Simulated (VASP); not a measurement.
# BN: binding between layers, by functional

BN, P6_3/mmc (no. 194), 4 atoms in the cell.

| Functional | Binding energy, rigid layers (meV/Å²) | Best gap between layers (Å) |
|---|---|---|
| vdW-DF-cx | 24 | 3.2 |
| PBE+rVV10L | 15 | 3.4 |
| vdW-DF2 | 19 | 3.5 |
| vdW-DF3-opt1 | 21 | 3.2 |
| vdW-DF3-opt2 | 23 | 3.2 |

Limits: The k mesh across the layers changes with the cell's length, which can put small steps into the curve.

## Input of the first row

INCAR:
```
SYSTEM = BN
PREC     = Accurate       ! precision mode
ENCUT    = 520            ! plane-wave cutoff, eV
EDIFF    = 1E-6           ! SCF threshold, eV
ISMEAR   = 0              ! smearing method
SIGMA    = 0.02           ! smearing width, eV
LREAL    = .FALSE.        ! projectors in reciprocal space
LASPH    = .TRUE.         ! aspherical terms in the spheres
GGA_COMPAT= .FALSE.      
ALGO     = Normal         ! electronic algorithm
NELM     = 150            ! most SCF steps
ISIF     = 2              ! what is computed and relaxed
LWAVE    = .FALSE.        ! write WAVECAR
LCHARG   = .FALSE.        ! write CHGCAR
GGA      = CX             ! functional
LUSE_VDW = .TRUE.       
AGGAC    = 0.0          
KPAR     = 4             
```

KPOINTS.step1:
```
k-points
0
Gamma
  8 8 4
```

KPOINTS.step4:
```
k-points
0
Gamma
  8 8 3
```

KPOINTS.step10:
```
k-points
0
Gamma
  8 8 2
```

KPOINTS.step11:
```
k-points
0
Gamma
  8 8 1
```

POSCAR.step1:
```
BN
1.0
    2.4982400000      0.0000000000      0.0000000000
   -1.2491200000      2.1635393048      0.0000000000
    0.0000000000      0.0000000000      5.7357000000
N B
2 2
Direct
    0.6666666670      0.3333333330      0.2892279930
    0.3333333330      0.6666666670      0.7892279930
    0.6666666670      0.3333333330      0.7892279930
    0.3333333330      0.6666666670      0.2892279930
```

POSCAR.step2:
```
BN
1.0
    2.4982400000      0.0000000000      0.0000000000
   -1.2491200000      2.1635393048      0.0000000000
    0.0000000000      0.0000000000      6.0357000000
N B
2 2
Direct
    0.6666666670      0.3333333330      0.2748521300
    0.3333333330      0.6666666670      0.7748521300
    0.6666666670      0.3333333330      0.7748521300
    0.3333333330      0.6666666670      0.2748521300
```

POSCAR.step3:
```
BN
1.0
    2.4982400000      0.0000000000      0.0000000000
   -1.2491200000      2.1635393048      0.0000000000
    0.0000000000      0.0000000000      6.3357000000
N B
2 2
Direct
    0.6666666670      0.3333333330      0.2618376820
    0.3333333330      0.6666666670      0.7618376820
    0.6666666670      0.3333333330      0.7618376820
    0.3333333330      0.6666666670      0.2618376820
```

POSCAR.step4:
```
BN
1.0
    2.4982400000      0.0000000000      0.0000000000
   -1.2491200000      2.1635393048      0.0000000000
    0.0000000000      0.0000000000      6.6357000000
N B
2 2
Direct
    0.6666666670      0.3333333330      0.2500000000
    0.3333333330      0.6666666670      0.7500000000
    0.6666666670      0.3333333330      0.7500000000
    0.3333333330      0.6666666670      0.2500000000
```

POSCAR.step5:
```
BN
1.0
    2.4982400000      0.0000000000      0.0000000000
   -1.2491200000      2.1635393048      0.0000000000
    0.0000000000      0.0000000000      6.9357000000
N B
2 2
Direct
    0.6666666670      0.3333333330      0.2391863830
    0.3333333330      0.6666666670      0.7391863830
    0.6666666670      0.3333333330      0.7391863830
    0.3333333330      0.6666666670      0.2391863830
```

POSCAR.step6:
```
BN
1.0
    2.4982400000      0.0000000000      0.0000000000
   -1.2491200000      2.1635393048      0.0000000000
    0.0000000000      0.0000000000      7.2357000000
N B
2 2
Direct
    0.6666666670      0.3333333330      0.2292694560
    0.3333333330      0.6666666670      0.7292694560
    0.6666666670      0.3333333330      0.7292694560
    0.3333333330      0.6666666670      0.2292694560
```

POSCAR.step7:
```
BN
1.0
    2.4982400000      0.0000000000      0.0000000000
   -1.2491200000      2.1635393048      0.0000000000
    0.0000000000      0.0000000000      7.6357000000
N B
2 2
Direct
    0.6666666670      0.3333333330      0.2172590590
    0.3333333330      0.6666666670      0.7172590590
    0.6666666670      0.3333333330      0.7172590590
    0.3333333330      0.6666666670      0.2172590590
```

POSCAR.step8:
```
BN
1.0
    2.4982400000      0.0000000000      0.0000000000
   -1.2491200000      2.1635393048      0.0000000000
    0.0000000000      0.0000000000      8.2357000000
N B
2 2
Direct
    0.6666666670      0.3333333330      0.2014309650
    0.3333333330      0.6666666670      0.7014309650
    0.6666666670      0.3333333330      0.7014309650
    0.3333333330      0.6666666670      0.2014309650
```

POSCAR.step9:
```
BN
1.0
    2.4982400000      0.0000000000      0.0000000000
   -1.2491200000      2.1635393048      0.0000000000
    0.0000000000      0.0000000000      9.0357000000
N B
2 2
Direct
    0.6666666670      0.3333333330      0.1835967330
    0.3333333330      0.6666666670      0.6835967330
    0.6666666670      0.3333333330      0.6835967330
    0.3333333330      0.6666666670      0.1835967330
```

POSCAR.step10:
```
BN
1.0
    2.4982400000      0.0000000000      0.0000000000
   -1.2491200000      2.1635393048      0.0000000000
    0.0000000000      0.0000000000     12.6357000000
N B
2 2
Direct
    0.6666666670      0.3333333330      0.1312887300
    0.3333333330      0.6666666670      0.6312887300
    0.6666666670      0.3333333330      0.6312887300
    0.3333333330      0.6666666670      0.1312887300
```

POSCAR.step11:
```
BN
1.0
    2.4982400000      0.0000000000      0.0000000000
   -1.2491200000      2.1635393048      0.0000000000
    0.0000000000      0.0000000000     22.6357000000
N B
2 2
Direct
    0.6666666670      0.3333333330      0.0732879920
    0.3333333330      0.6666666670      0.5732879920
    0.6666666670      0.3333333330      0.5732879920
    0.3333333330      0.6666666670      0.0732879920
```

Commands (each step's output is kept before the next begins):
```
cat potpaw_PBE.64/N/POTCAR potpaw_PBE.64/B/POTCAR > POTCAR
cp KPOINTS.step1 KPOINTS
cp POSCAR.step1 POSCAR
mpirun -np 4 vasp_std > vasp.out
rm WAVECAR CHG
cp POSCAR.step2 POSCAR
mpirun -np 4 vasp_std > vasp.out
rm WAVECAR CHG
cp POSCAR.step3 POSCAR
mpirun -np 4 vasp_std > vasp.out
rm WAVECAR CHG
cp KPOINTS.step4 KPOINTS
cp POSCAR.step4 POSCAR
mpirun -np 4 vasp_std > vasp.out
rm WAVECAR CHG
cp POSCAR.step5 POSCAR
mpirun -np 4 vasp_std > vasp.out
rm WAVECAR CHG
cp POSCAR.step6 POSCAR
mpirun -np 4 vasp_std > vasp.out
rm WAVECAR CHG
cp POSCAR.step7 POSCAR
mpirun -np 4 vasp_std > vasp.out
rm WAVECAR CHG
cp POSCAR.step8 POSCAR
mpirun -np 4 vasp_std > vasp.out
rm WAVECAR CHG
cp POSCAR.step9 POSCAR
mpirun -np 4 vasp_std > vasp.out
rm WAVECAR CHG
cp KPOINTS.step10 KPOINTS
cp POSCAR.step10 POSCAR
mpirun -np 4 vasp_std > vasp.out
rm WAVECAR CHG
cp KPOINTS.step11 KPOINTS
cp POSCAR.step11 POSCAR
mpirun -np 4 vasp_std > vasp.out
```

Changes of the last row against the first:
```
(all steps)
- GGA = CX
+ GGA = MK
+ PARAM1 = 0.1234568
+ PARAM2 = 0.58
+ IVDW_NL = 4
+ ZAB_VDW = -1.8867
```

VASP 6.6.1 took 561 s on 4 cores (Intel Xeon Platinum 8259CL @ 2.50GHz (Skylake/Cascade Lake)), a shared host.
